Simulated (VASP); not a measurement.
# HgPd (P4/mmm) in VASP: relaxation of the atoms with r2SCAN

Aim: the relaxation of the atoms of HgPd with r2SCAN.

Everything below comes from runs of VASP 6.6.1. Logs are shortened: lines on timing, memory, paths and dates and some standing lists are left out, and cuts for length are marked.

### 1 The cell of the first run

It takes space group P4/mmm (No. 123, tetragonal). The conventional cell has a = 3.061 Å, b = 3.061 Å, c = 3.739 Å, α = 90.00°, β = 90.00°, γ = 90.00°. Within 3.8 Å of Hg (site symmetry 4/mmm) lie 8 Pd at 2.86 Å and 6 Hg at 3.06 to 3.74 Å. Pd (site symmetry 4/mmm) has 8 Hg at 2.86 Å and 6 Pd at 3.06 to 3.74 Å within 3.8 Å.

### 2 Relaxation of the atoms, r2SCAN

POSCAR

```
HgPd
1.0
    3.0614010400      0.0000000000      0.0000000000
    0.0000000000      3.0614010400      0.0000000000
    0.0000000000      0.0000000000      3.7386723700
Hg Pd
1 1
Direct
    0.0000000000      0.0000000000      0.0000000000
    0.5000000000      0.5000000000      0.5000000000
```

INCAR.step1

```
SYSTEM = HgPd
PREC = Accurate ; ENCUT = 520
ISMEAR = -1 ; SIGMA = 0.1
LREAL = .False. ; LASPH = .True.
NELM = 80 ; GGA = PE
ALGO = Normal ; EDIFF = 1E-4
LWAVE = .True. ; LCHARG = .False.
```

INCAR.step2

```
SYSTEM = HgPd
PREC = Accurate ; ENCUT = 520
EDIFF = 1E-6 ; ISMEAR = -1
SIGMA = 0.1 ; LREAL = .False.
LASPH = .True. ; NELM = 80
ALGO = Normal ; ISIF = 2
LWAVE = .False. ; LCHARG = .False.
METAGGA = R2SCAN ; LMIXTAU = .True.
IBRION = 2 ; NSW = 50
EDIFFG = -0.01 ; ISTART = 1
```

KPOINTS

```
Automatic mesh
0
Gamma
  11 11 9
  0 0 0
```

Potentials or basis: VASP PAW PBE potentials, release 64 (Hg, Pd).

Started as:

```bash
$ cat potpaw_PBE.64/Hg/POTCAR potpaw_PBE.64/Pd/POTCAR > POTCAR
$ cp INCAR.step1 INCAR
$ mpirun -np 1 vasp_std > vasp.out
$ cp INCAR.step2 INCAR
$ mpirun -np 1 vasp_std > vasp.out
```

OUTCAR:

```text
SYSTEM = HgPd
   PREC = Accurate
   ENCUT = 520
   EDIFF = 1E-6
   ISMEAR = -1
   LREAL = .False.
   LASPH = .True.
   NELM = 80
   ISIF = 2
   METAGGA = R2SCAN
   IBRION = 2
   NSW = 50
   EDIFFG = -0.01
   ISTART = 1

 ion  position               nearest neighbor table
   1  0.000  0.000  0.000-   2 2.86   2 2.86   2 2.86   2 2.86   2 2.86   2 2.86   2 2.86   2 2.86

   2  0.500  0.500  0.500-   1 2.86   1 2.86   1 2.86   1 2.86   1 2.86   1 2.86   1 2.86   1 2.86

  LATTYP: Found a simple tetragonal cell.
 ALAT       =     3.0614010400
 C/A-ratio  =     1.2212292088

  Lattice vectors:

 A1 = (   3.0614010400,   0.0000000000,   0.0000000000)
 A2 = (   0.0000000000,   3.0614010400,   0.0000000000)
 A3 = (   0.0000000000,   0.0000000000,   3.7386723700)

Analysis of symmetry for initial positions (statically):
=====================================================================
 Subroutine PRICEL returns:
 Original cell was already a primitive cell.

 Routine SETGRP: Setting up the symmetry group for a
 simple tetragonal supercell.

 Subroutine GETGRP returns: Found 16 space group operations
 (whereof 16 operations were pure point group operations)
 out of a pool of 16 trial point group operations.

The static configuration has the point symmetry D_4h.

Analysis of symmetry for dynamics (positions and initial velocities):
=====================================================================
 Subroutine PRICEL returns:
 Original cell was already a primitive cell.

 Routine SETGRP: Setting up the symmetry group for a
 simple tetragonal supercell.

 Subroutine GETGRP returns: Found 16 space group operations
 (whereof 16 operations were pure point group operations)
 out of a pool of 16 trial point group operations.

The dynamic configuration has the point symmetry D_4h.

 Subroutine INISYM returns: Found 16 space group operations
 (whereof 16 operations are pure point group operations),
 and found     1 'primitive' translations

----------------------------------------------------------------------------------------

                                     Primitive cell

  volume of cell :      35.0395

  direct lattice vectors                    reciprocal lattice vectors
     3.061401040  0.000000000  0.000000000     0.326647828  0.000000000  0.000000000
     0.000000000  3.061401040  0.000000000     0.000000000  0.326647828  0.000000000
     0.000000000  0.000000000  3.738672370     0.000000000  0.000000000  0.267474628

  length of vectors
     3.061401040  3.061401040  3.738672370     0.326647828  0.326647828  0.267474628

  position of ions in fractional coordinates (direct lattice)
     0.000000000  0.000000000  0.000000000
     0.500000000  0.500000000  0.500000000

  ion indices of the primitive-cell ions
   primitive index   ion index
                 1           1
                 2           2

----------------------------------------------------------------------------------------

 KPOINTS: Automatic mesh

Automatic generation of k-mesh.
 Grid dimensions read from file:
 generate k-points for:   11   11    9

 Generating k-lattice:

  Cartesian coordinates                     Fractional coordinates (reciprocal lattice)
     0.029695257  0.000000000  0.000000000     0.090909091  0.000000000  0.000000000
     0.000000000  0.029695257  0.000000000     0.000000000  0.090909091  0.000000000
     0.000000000  0.000000000  0.029719403     0.000000000  0.000000000  0.111111111

  Length of vectors
     0.029695257  0.029695257  0.029719403

  Shift w.r.t. Gamma in fractional coordinates (k-lattice)
     0.000000000  0.000000000  0.000000000

 Subroutine IBZKPT returns following result:
 ===========================================

 Found    105 irreducible k-points:

 Following reciprocal coordinates:
            Coordinates               Weight
  0.000000  0.000000  0.000000      1.000000
  0.090909  0.000000  0.000000      4.000000
  0.181818  0.000000  0.000000      4.000000
  0.272727  0.000000  0.000000      4.000000
  0.363636  0.000000  0.000000      4.000000
  0.454545  0.000000  0.000000      4.000000
[... 16 lines left out ...]
  0.090909  0.000000  0.111111      8.000000
  0.181818  0.000000  0.111111      8.000000
 [... further k-points ...]
   k-points           NKPTS =    105   k-points in BZ     NKDIM =    105   number of bands    NBANDS=     15
   number of dos      NEDOS =    301   number of ions     NIONS =      2
   total plane-waves  NPLWV =  16128
   dimension x,y,z NGX =    24 NGY =   24 NGZ =   28
   dimension x,y,z NGXF=    48 NGYF=   48 NGZF=   56
   ions per type =               1   1
   NGX,Y,Z   is equivalent  to a cutoff of  13.03, 13.03, 12.45 a.u.
   NGXF,Y,Z  is equivalent  to a cutoff of  26.07, 26.07, 24.90 a.u.
 SYSTEM =  HgPd
   PREC   = accura    normal or accurate (medium, high low for compatibility)
   ISTART =      1    job   : 0-new  1-cont  2-samecut
   ICHARG =      0    charge: 1-file 2-atom 10-const
   ISPIN  =      1    spin polarized calculation?
   LNONCOLLINEAR =      F non collinear calculations
   LSORBIT =      F    spin-orbit coupling
   LASPH  =      T    aspherical Exc in radial PAW
   ENCUT  =  520.0 eV  38.22 Ry    6.18 a.u.   5.69  5.69  6.95*2*pi/ulx,y,z
   NELM   =     80;   NELMIN=  2; NELMDL=  0     # of ELM steps
   EDIFF  = 0.1E-05   stopping-criterion for ELM
   LREAL  =      F    real-space projection
   EDIFFG = -.1E-01   stopping-criterion for IOM
   NSW    =     50    number of steps for IOM
   IBRION =      2    ionic relax: 0-MD 1-quasi-New 2-CG
   NFREE  =      1    steps in history (QN), initial steepest desc. (CG)
   ISIF   =      2    stress and relaxation
   ISYM   =      2    0-nonsym 1-usesym 2-fastsym
   POTIM  = 0.5000    time-step for ionic-motion
   TEBEG  =    0.0;   TEEND  =   0.0 temperature during run
   PSTRESS=    0.0 pullay stress
   NELECT =      22.0000    total number of electrons
   NUPDOWN=      -1.0000    fix difference up-down
   EMIN   =  10.00;   EMAX   =-10.00  energy-range for DOS
   EFERMI =   0.00;   METHOD = LEGACY
   ISMEAR =    -1;   SIGMA  =   0.10  broadening in eV -4-tet -1-fermi 0-gaus
   EFERMI_NEDOS =   21; number of points for ismear=-14 and -15
   IALGO  =     38    algorithm
   IMIX   =      4    mixing-type and parameters
     AMIX     =   0.40;   BMIX     =  1.00
     AMIX_MAG =   1.60;   BMIX_MAG =  1.00
  volume/ion in A,a.u.               =      17.52       118.23
  Fermi-wavevector in a.u.,A,eV,Ry     =   1.401834  2.649081 26.737315  1.965137
  Thomas-Fermi vector in A             =   2.524655
   LORBIT       =      0    0 simple, 1 ext, 2 COOP (PROOUT), +10 PAW based schemes
   METAGGA = R2SCAN    functional components
   LHFCALC =     F    Hartree Fock is set to
   AEXX    =    0.0000 exact exchange contribution
   IVDW    =     0    specifies the selected vdW correction
   LEPSILON=     F    determine dielectric tensor
   LRPA    =     F    only Hartree local field effects (RPA)
 conjugate gradient relaxation of ions
 non-spin polarized calculation
  energy-cutoff  :      520.00
  volume of cell :       35.04
 maximum number of plane-waves:       962
 NGX is ok and might be reduce to    24
   NGX = 11   NGY = 11   NGZ = 13

 number of electron      22.0000001 magnetization

 Free energy of the ion-electron system (eV)
  ---------------------------------------------------
  ext. energy  EPLUGINS =         0.00000000
  ---------------------------------------------------
  free energy    TOTEN  =       -72.71147700 eV

  energy without entropy =      -72.69483395  energy(sigma->0) =      -72.70315547

 E-fermi :   6.5065     XC(G=0): -13.1863

 val. band max:        6.4830716671   @ k =   0.4545   0.0000   0.3333
 cond. band min:       6.5286608632   @ k =   0.2727   0.1818   0.4444
 fundamental gap:      0.0455891961
 Fermi energy:         6.5064509237

 k-point     1 :       0.0000    0.0000    0.0000
  band No.  band energies     occupation
      1      -3.2384      2.00000
      2      -2.3762      2.00000
      3      -2.0299      2.00000
      4      -0.8505      2.00000
      5      -0.8505      2.00000
      6      -0.4153      2.00000
      7       3.1039      2.00000
      8       3.6558      2.00000
      9       4.8826      2.00000
     10       4.8826      2.00000
     11       5.0158      2.00000
     12       9.3700      0.00000
     13      14.9841      0.00000
     14      14.9841      0.00000
     15      15.0030      0.00000

 k-point     2 :       0.0909    0.0000    0.0000
  band No.  band energies     occupation
      1      -3.0705      2.00000
      2      -2.2987      2.00000
      3      -1.9752      2.00000
      4      -0.9019      2.00000
      5      -0.8279      2.00000
      6      -0.4619      2.00000
      7       3.1485      2.00000
      8       3.6605      2.00000
      9       4.6384      2.00000
     10       4.8529      2.00000
     11       4.9190      2.00000
     12       9.8268      0.00000
     13      13.5022      0.00000
     14      15.3032      0.00000
     15      15.5318      0.00000

 k-point     3 :       0.1818    0.0000    0.0000
  band No.  band energies     occupation
      1      -2.6561      2.00000
      2      -2.0162      2.00000
      3      -1.8095      2.00000
      4      -1.0376      2.00000
      5      -0.7662      2.00000
      6      -0.5848      2.00000
      7       3.2071      2.00000
      8       3.7253      2.00000
      9       4.1221      2.00000
     10       4.6761      2.00000
     11       4.7721      2.00000
     12      10.9735      0.00000
     13      11.4071      0.00000
     14      15.6554      0.00000
     15      16.2057      0.00000

 k-point     4 :       0.2727    0.0000    0.0000
  band No.  band energies     occupation
      1      -2.3089      2.00000
      2      -1.6273      2.00000
      3      -1.2305      2.00000
      4      -1.2103      2.00000
      5      -0.7414      2.00000
      6      -0.6826      2.00000
      7       3.1686      2.00000
      8       3.6108      2.00000
      9       3.8635      2.00000
     10       4.3881      2.00000
     11       4.6633      2.00000
     12       9.2934      0.00000
     13      12.5126      0.00000
     14      15.7578      0.00000
     15      17.5686      0.00000
[... 307 lines left out ...]
 k-point    22 :       0.0000    0.0000    0.1111
  band No.  band energies     occupation
      1      -3.1109      2.00000
      2      -2.3540      2.00000
      3      -1.9343      2.00000
      4      -0.8399      2.00000
      5      -0.8399      2.00000
      6      -0.4061      2.00000
      7       3.0591      2.00000
      8       3.6004      2.00000
      9       4.7793      2.00000
     10       4.7793      2.00000
     11       4.9979      2.00000
     12       8.3483      0.00000
     13      15.3163      0.00000
     14      15.3163      0.00000
     15      16.3017      0.00000

 k-point    23 :       0.0909    0.0000    0.1111
  band No.  band energies     occupation
      1      -2.9500      2.00000
      2      -2.2763      2.00000
      3      -1.8823      2.00000
      4      -0.8909      2.00000
      5      -0.8242      2.00000
      6      -0.4530      2.00000
      7       3.1101      2.00000
      8       3.6084      2.00000
      9       4.5302      2.00000
     10       4.7191      2.00000
     11       4.9556      2.00000
     12       8.7752      0.00000
     13      13.9444      0.00000
     14      15.6149      0.00000
     15      16.7218      0.00000

 k-point    24 :       0.1818    0.0000    0.1111
  band No.  band energies     occupation
      1      -2.5796      2.00000
      2      -1.9705      2.00000
      3      -1.7335      2.00000
      4      -1.0144      2.00000
      5      -0.7862      2.00000
      6      -0.5718      2.00000
      7       3.1823      2.00000
      8       3.6878      2.00000
      9       4.0303      2.00000
     10       4.5556      2.00000
     11       4.8550      2.00000
     12       9.7930      0.00000
     13      11.7358      0.00000
     14      16.4649      0.00000
     15      17.0275      0.00000

 [... further k-points ...]

------------------------ aborting loop because EDIFF is reached ----------------------------------------

  FORCE on cell =-STRESS in cart. coord.  units (eV):
  Direction    XX          YY          ZZ          XY          YZ          ZX
  --------------------------------------------------------------------------------------
  -------------------------------------------------------------------------------------
  Total        0.2169596      0.2169596      0.3199475      0.0000000      0.0000000      0.0000000
  in kB        9.9204553      9.9204553     14.6295674      0.0000000      0.0000000      0.0000000
  external PRESSURE =      11.4901593 kB  Pullay stress =       0.0000000 kB

 VOLUME and BASIS-vectors are now :
 -----------------------------------------------------------------------------
  energy-cutoff  :      520.00
  volume of cell :       35.04
      direct lattice vectors                 reciprocal lattice vectors
     3.061401040  0.000000000  0.000000000     0.326647828  0.000000000  0.000000000
     0.000000000  3.061401040  0.000000000     0.000000000  0.326647828  0.000000000
     0.000000000  0.000000000  3.738672370     0.000000000  0.000000000  0.267474628

 POSITION                                       TOTAL-FORCE (eV/Angst)
 -----------------------------------------------------------------------------------
      0.00000      0.00000      0.00000         0.000000      0.000000      0.000000
      1.53070      1.53070      1.86934         0.000000      0.000000      0.000000
 -----------------------------------------------------------------------------------
    total drift:                                0.000000      0.000000     -0.000000

  FREE ENERGIE OF THE ION-ELECTRON SYSTEM (eV)
  ---------------------------------------------------
  free  energy   TOTEN  =       -72.7114769966 eV

  energy  without entropy=      -72.6948339468  energy(sigma->0) =      -72.70315547

 reached required accuracy - stopping structural energy minimisation
```

It took 4.7 min on 1 thread of Oxide Virtual Turin-like, shared host; peak memory 0.16 GiB.

Results:

- Free energy: -72.7115 eV
- Pressure after relaxing: 1.1 GPa
- Band gap on the k mesh: zero (bands 11 and 12 overlap by 3.28 eV)

Final structure:
```
CELL_PARAMETERS angstrom
3.06140 0.00000 0.00000
0.00000 3.06140 0.00000
0.00000 0.00000 3.73867
ATOMIC_POSITIONS crystal
Hg 0.00000 0.00000 0.00000
Pd 0.50000 0.50000 0.50000
```

Caveat: the PAW data sets were made with another functional, which shifts forces and pressure a little; spin-orbit coupling is left out, which moves the levels of the heavy elements.

The gap in the log of VASP goes by the Fermi energy; the results here count the filled bands.